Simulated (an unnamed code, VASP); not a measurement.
## Cross-check of AlN between VASP and the unnamed code

Wanted: the spread between two codes on one cell, functional and k mesh. The cell is taken from a series of runs on this material, whose earlier steps may have relaxed, scaled, displaced or heated it; both programs get it as it stands.

Main program and level: unnamed code; plane waves, with VASP 6.6.1 beside it; LDA.

## Step 1: The structure

The structure is hexagonal, space group P6_3/mmc (No. 194). The conventional cell has a = 3.276 Å, b = 3.276 Å, c = 4.102 Å, α = 90.00°, β = 90.00°, γ = 120.00°. Al has 5 N at 1.89 to 2.05 Å nearest. N has 5 Al at 1.89 to 2.05 Å nearest. Farther neighbours and most contacts between anions are not listed.

As a file:

```cif
data_structure
_symmetry_space_group_name_H-M 'P6_3/mmc'
_symmetry_Int_Tables_number 194
_cell_length_a 3.2757
_cell_length_b 3.2757
_cell_length_c 4.1018
_cell_angle_alpha 90.000
_cell_angle_beta 90.000
_cell_angle_gamma 120.000
_cell_volume 38.12
loop_
_atom_site_label
_atom_site_type_symbol
_atom_site_symmetry_multiplicity
_atom_site_Wyckoff_symbol
_atom_site_fract_x
_atom_site_fract_y
_atom_site_fract_z
_atom_site_occupancy
Al1 Al 2 d 0.33333 0.66667 0.75000 1
N1 N 2 c 0.33333 0.66667 0.25000 1
```

## Step 2: unnamed code: zone-centre phonons, LDA

The unnamed code runs on its default PAW (the set named soft_2) files.

Second derivatives magnify differences that forces hide, and they need a tight electronic threshold.

Contents of input.yaml:

```yaml
crystal:
  lattice:
    - [3.2756591287, 0.0, 0.0]
    - [-1.6378295644, 2.8368040196, 0.0]
    - [0.0, 0.0, 4.1018058458]
  atoms:
    - { symbol: Al, position: [0.3333333333, 0.6666666667, 0.75] }
    - { symbol: Al, position: [0.6666666667, 0.3333333333, 0.25] }
    - { symbol: "N", position: [0.3333333333, 0.6666666667, 0.25] }
    - { symbol: "N", position: [0.6666666667, 0.3333333333, 0.75] }
kpoints:
  mp_grid: { grid: [9, 9, 6] }
hamiltonian:
  xc: lda
scf:
  occupations: { method: fixed }
output:
  eigenvalues: true
phonons:
  method: dfpt
  dielectric: true
  rigid_motions: translations
```

Run with:

```sh
$ dft run input.yaml --threads 2 --pin off --max-ram 5120MiB --backend cpu --events-out ev --progress --plain --runs-dir out
```

Numbers of over 12 decimals in the logs are rounded to 6 here.

The program printed:

```text
Engine: dft, aarch64-unknown-linux-gnu
Pseudopotentials: kind: paw
Pseudopotential: Al, paw, valence charge 3, recommended cutoff 420 eV (normal), Al.paw
Pseudopotential: N, paw, valence charge 5, recommended cutoff 420 eV (normal), N.paw
Functional definition: SPW92
  exchange = slater_x
  correlation = pw_c
Crystal: 4 atoms, lattice volume = 38.116 Å³
Basis set: ecut = 420 eV, 745 PW (Γ), exchange–correlation on 48×48×60 points (8 copies of the dense FFT grid, shifted against one another)
Bands: 12, of which v1, the nominal top of the filled ones, is band 8 counted from 1 (7 counted from 0)
Symmetry: 24 space group operations
k-points: 140 of 486 (irreducible under 2 space group operations, time reversal used)
Non-local potential: Al, projectors of the file, l = 0: 2, l = 1: 2, l = 2: 1
Non-local potential: N, projectors of the file, l = 0: 2, l = 1: 2, l = 2: 1
PAW form: soft (Blöchl's): semilocal exchange-correlation on the pseudo side does not see the compensation charge
PAW frozen core: Al, regenerated for the run's functional, and the local potential with it (the file was generated under x = pbe(κ = 0.804, μ = 0.219515), c = pbe(β = 0.066725))
PAW frozen core: N, regenerated for the run's functional, and the local potential with it (the file was generated under x = pbe(κ = 0.804, μ = 0.219515), c = pbe(β = 0.066725))
PAW one-centre angular grid: Al, 110 points (default); XC on 64 Gauss nodes
PAW one-centre angular grid: N, 110 points (default); XC on 64 Gauss nodes
Initial density: superposition of atomic densities (neutral atoms: chi_scale 0, normalization atom), corrected by the library's trained network
Initial wavefunctions: pseudopotential atomic-orbital guess
Functional: x = slater, c = lda
SCF iter   1: F=—  HF=-1779.360705 eV  |F-HF|=—  |Δ(HF+E_count)|=         —  Δρ=7.26e-3  dr2=2.12e-2  ethr=1.77e-3  ⟨swp⟩=5.3  Hψ=9463  notcnv=0  defer=256
preconditioner: auto → none  [insulator: Δε(μ)=3.550 eV  Ē_g=13.674 eV  n_scr=8 (ndim 8)  ℏωp=24.1 eV  f_vac=0.000  ε∞_Penn≈4.1]
SCF iter   2: F=—  HF=-1779.354785 eV  |F-HF|=—  |Δ(HF+E_count)|=   5.92e-3  Δρ=3.83e-3  dr2=2.71e-3  ethr=1.32e-4  ⟨swp⟩=2.8  Hψ=4046  notcnv=0  defer=280
SCF iter   3: F=—  HF=-1779.353898 eV  |F-HF|=—  |Δ(HF+E_count)|=   8.87e-4  Δρ=1.35e-3  dr2=3.21e-4  ethr=1.69e-5  ⟨swp⟩=2.1  Hψ=2842  notcnv=0  defer=278
SCF iter   4: F=—  HF=-1779.353766 eV  |F-HF|=—  |Δ(HF+E_count)|=   1.33e-4  Δρ=2.00e-4  dr2=6.94e-6  ethr=2.00e-6  ⟨swp⟩=1.8  Hψ=2129  notcnv=0  defer=252
SCF iter   5: F=—  HF=-1779.353763 eV  |F-HF|=—  |Δ(HF+E_count)|=   2.88e-6  Δρ=8.84e-6  dr2=9.81e-9  ethr=4.34e-8  ⟨swp⟩=2.1  Hψ=2749  notcnv=0  defer=9
SCF iter   6: F=—  HF=-1779.353763 eV  |F-HF|=—  |Δ(HF+E_count)|=   6.84e-7  Δρ=8.64e-7  dr2=1.51e-10  ethr=6.13e-11  ⟨swp⟩=2.4  Hψ=2778  notcnv=0  defer=2
SCF iter   7: F=-1779.353763 eV  HF=-1779.353763 eV  |F-HF|=1.36e-12  |Δ(HF+E_count)|=  1.61e-11  Δρ=1.01e-7  dr2=2.44e-12  ethr=1.00e-12  ⟨swp⟩=6.0  Hψ=8771  notcnv=0
SCF 1 converged in 7 iterations: F = -1779.353763 eV  dr2 = 2.44e-12
  greatest PAW one-centre occupation: 0.783 electrons in one spin orbital (limit 2), on the N atom at site 3 (counted from 0), in its partial waves of l = 0
NSCF: frozen V_eff on 4 k-points
DFPT response loops at Γ: preconditioner auto → none (the input reference at scf.mixing.eps_inf says where Resta's filter doesn't serve); β = 0.50; Broyden in place of MSR1
── the response to a field inside a basis, on 10×10×6 k-points: an SCF that follows is theirs, and a resumed run solves both again ──
Bands: 9, of which v1, the nominal top of the filled ones, is band 8 counted from 1 (7 counted from 0)
k-points: 90 of 600 (irreducible under 8 space group operations)
Initial density: handed on by an earlier stage of this run
Initial wavefunctions: pseudopotential atomic-orbital guess (no wavefunctions were taken with the density)
Eigensolver: Dense (90 Hₖ)
SCF iter   1: F=—  HF=-1779.359218 eV  |F-HF|=—  |Δ(HF+E_count)|=         —  Δρ=5.56e-4  dr2=1.70e-5  ethr=1.00e-1
preconditioner: auto → none  [insulator: Δε(μ)=4.112 eV  Ē_g=11.668 eV  n_scr=8 (ndim 8)  ℏωp=24.1 eV  f_vac=0.000  ε∞_Penn≈5.3]
SCF iter   2: F=—  HF=-1779.359218 eV  |F-HF|=—  |Δ(HF+E_count)|=   1.08e-7  Δρ=2.63e-4  dr2=4.64e-6  ethr=1.07e-7
SCF iter   3: F=—  HF=-1779.359219 eV  |F-HF|=—  |Δ(HF+E_count)|=   9.99e-7  Δρ=9.51e-5  dr2=1.18e-6  ethr=2.90e-8
SCF iter   4: F=-1779.359219 eV  HF=-1779.359219 eV  |F-HF|=3.69e-10  |Δ(HF+E_count)|=   2.10e-7  Δρ=7.01e-6  dr2=5.37e-9  ethr=7.36e-9
SCF 1 converged in 4 iterations: F = -1779.359219 eV  dr2 = 5.37e-9
DFPT response loops at Γ: mixed as the last ones told, above
SCF converged after 7 iterations
Free energy (F): -1779.353763 eV
Harris-Foulkes:  -1779.353763 eV  (|F-HF|=1.36e-12)
Internal energy: -1779.353763 eV  (E = F + TS)
E sigma→0 (E₀):  -1779.353763 eV
Fermi energy:    9.198347 eV
--- Per-component energies (eV) ---
  E_band       = 42.598898
  E_kinetic    = 323.255464
  E_local      = -428.373568  (includes V_loc(G=0)·N_el)
  E_nonlocal   = 114.054664
  E_hartree    = 150.267198
  E_xc         = -203.017862
  E_vxc        = -217.608064  (∫ρ·V_xc dr)
  E_paw        = -1123.881857  (= ΣΔE_a)
  E_vpaw       = -49.264146  (= ΣTr[D̂ρ^β])
  E_aug_tail   = 0.000181  (compensation charges beyond the density's cutoff)
  E_ewald      = -611.929504
  E_core_change = 0.271521  (= ΣΔE_core)
  E_smearing   = -0.000000  (= −TS)
  E_closure    = -0.000000  (closes the sum)
  Σ components = -1779.353763   (vs F -1779.353763, Δ=0.00e0)
--- Band table (eV; the first three rows and the last of 140) ---
  k-point 0: bands = [... 4 lower, 5.8091, 7.5624, 7.5624, 9.1983, 12.8161, 13.7988, 17.4722, 17.4722]
  k-point 1: bands = [... 4 lower, 5.9152, 7.4365, 7.4365, 8.5034, 13.3628, 14.1118, 17.2648, 17.2648]
  k-point 2: bands = [... 4 lower, 6.2135, 7.0698, 7.0940, 7.0940, 14.3580, 14.8205, 17.1827, 17.1827]
  k-point 139: bands = [... 4 lower, 4.9174, 4.9174, 7.9975, 7.9975, 15.1190, 15.1190, 18.6764, 18.6764]
--- Phonons (Γ-DFPT): 4 representative perturbations + reference, on 140 of 486 k-points (Σ response iterations 12) ---
  k mesh reduced under 2 symmetry operations, with k and −k counted as one. Each operation leaves every solved perturbation unchanged. A smaller set is not considered because the run solves the response to a homogeneous field
  ASR residual: 4.474e-5 → 0.000e0 eV/Å²; symmetrization residual: 2.497e-6 eV/Å²
  ASR residual per site (eV/Å²): 2.04e-5 2.04e-5 4.47e-5 4.47e-5
  Γ frequencies (cm⁻¹): 0.00 0.00 0.00 284.60 337.91 337.91 417.16 685.17 685.17 687.56 701.08 701.08
  ε∞ (high-frequency dielectric tensor):
        4.437009    -0.000000     0.000000
       -0.000000     4.437009     0.000000
        0.000000     0.000000     4.840201
  ε⁰ (static dielectric tensor: ions relaxed, cell fixed):
        8.264217     0.000000    -0.000000
        0.000000     8.264217    -0.000000
       -0.000000    -0.000000    38.273306
  ε⁰ − ε∞ (ionic part):
        3.827208     0.000000    -0.000000
        0.000000     3.827208    -0.000000
       -0.000000    -0.000000    33.433105
  softest optical mode at Γ: 284.60 cm⁻¹; the repairs (sum rule, projections) moved no ω² at Γ by more than (1.20 cm⁻¹)²
  Born effective charges Z* (e; rows j = field, columns β = displacement):
    site 0:
         2.53302   -0.00000    0.00000
        -0.00000    2.53302    0.00000
         0.00000    0.00000    3.10979
    site 1:
         2.53302   -0.00000    0.00000
        -0.00000    2.53302    0.00000
         0.00000    0.00000    3.10979
    site 2:
        -2.53302    0.00000    0.00000
         0.00000   -2.53302    0.00000
         0.00000    0.00000   -3.10979
    site 3:
        -2.53302    0.00000    0.00000
         0.00000   -2.53302    0.00000
         0.00000    0.00000   -3.10979
  Z* charge neutrality: 3.442e-3 e pre-enforcement
  solved inside a basis spanned on kpoints, on 10×10×6 k-points, its susceptibility summed on 12×12×8: ε∞ is read to err by 1.6e-2, Z* by 1.4e-2 e (field_mesh: kpoints solves on kpoints); Z* is corrected for what the basis lacks
  optical modes at Γ without the LO–TO term, one row a degenerate level:
      ω (cm⁻¹)  modes    IR ((D/Å)²/amu)
        284.60      1            48.3953
        337.91      2             0.0000
        417.16      1             0.0000
[...]
optical modes at Γ + LO–TO along q̂ = [1.0000, 0.0000, 0.0000]:
      ω (cm⁻¹)  modes    IR ((D/Å)²/amu)
[...]
optical modes at Γ + LO–TO along q̂ = [0.0000, 1.0000, 0.0000]:
      ω (cm⁻¹)  modes    IR ((D/Å)²/amu)
[...]
701.08      2             0.0000
        935.09      1            32.1085
  optical modes at Γ + LO–TO along q̂ = [0.0000, 0.0000, 1.0000]:
      ω (cm⁻¹)  modes    IR ((D/Å)²/amu)
        337.91      2             0.0000
        417.16      1             0.0000
        685.17      2            64.2170
        687.56      1             0.0000
        701.08      2             0.0000
        800.31      1            48.3953
```

The job ended after 32 s (2 threads of Arm Neoverse V2, shared host; peak memory 0.54 GiB).

(Part 1 of 3 ends here.)

[Lines on the potential files, build, host, timing and source positions are cut from VASP's logs without a mark.]

[Logs are printed without paths, hosts, clocks, repeated set-up lines and the standing remarks that a program may print on its own settings, such as how far it seeks lower states.]

[Hosts, paths, dates, database ids (printed as entryN), source tags and the programs' standing remarks are cut or masked in the printed files.]

[VASP runs that did not converge can be left out without a line of their own.]
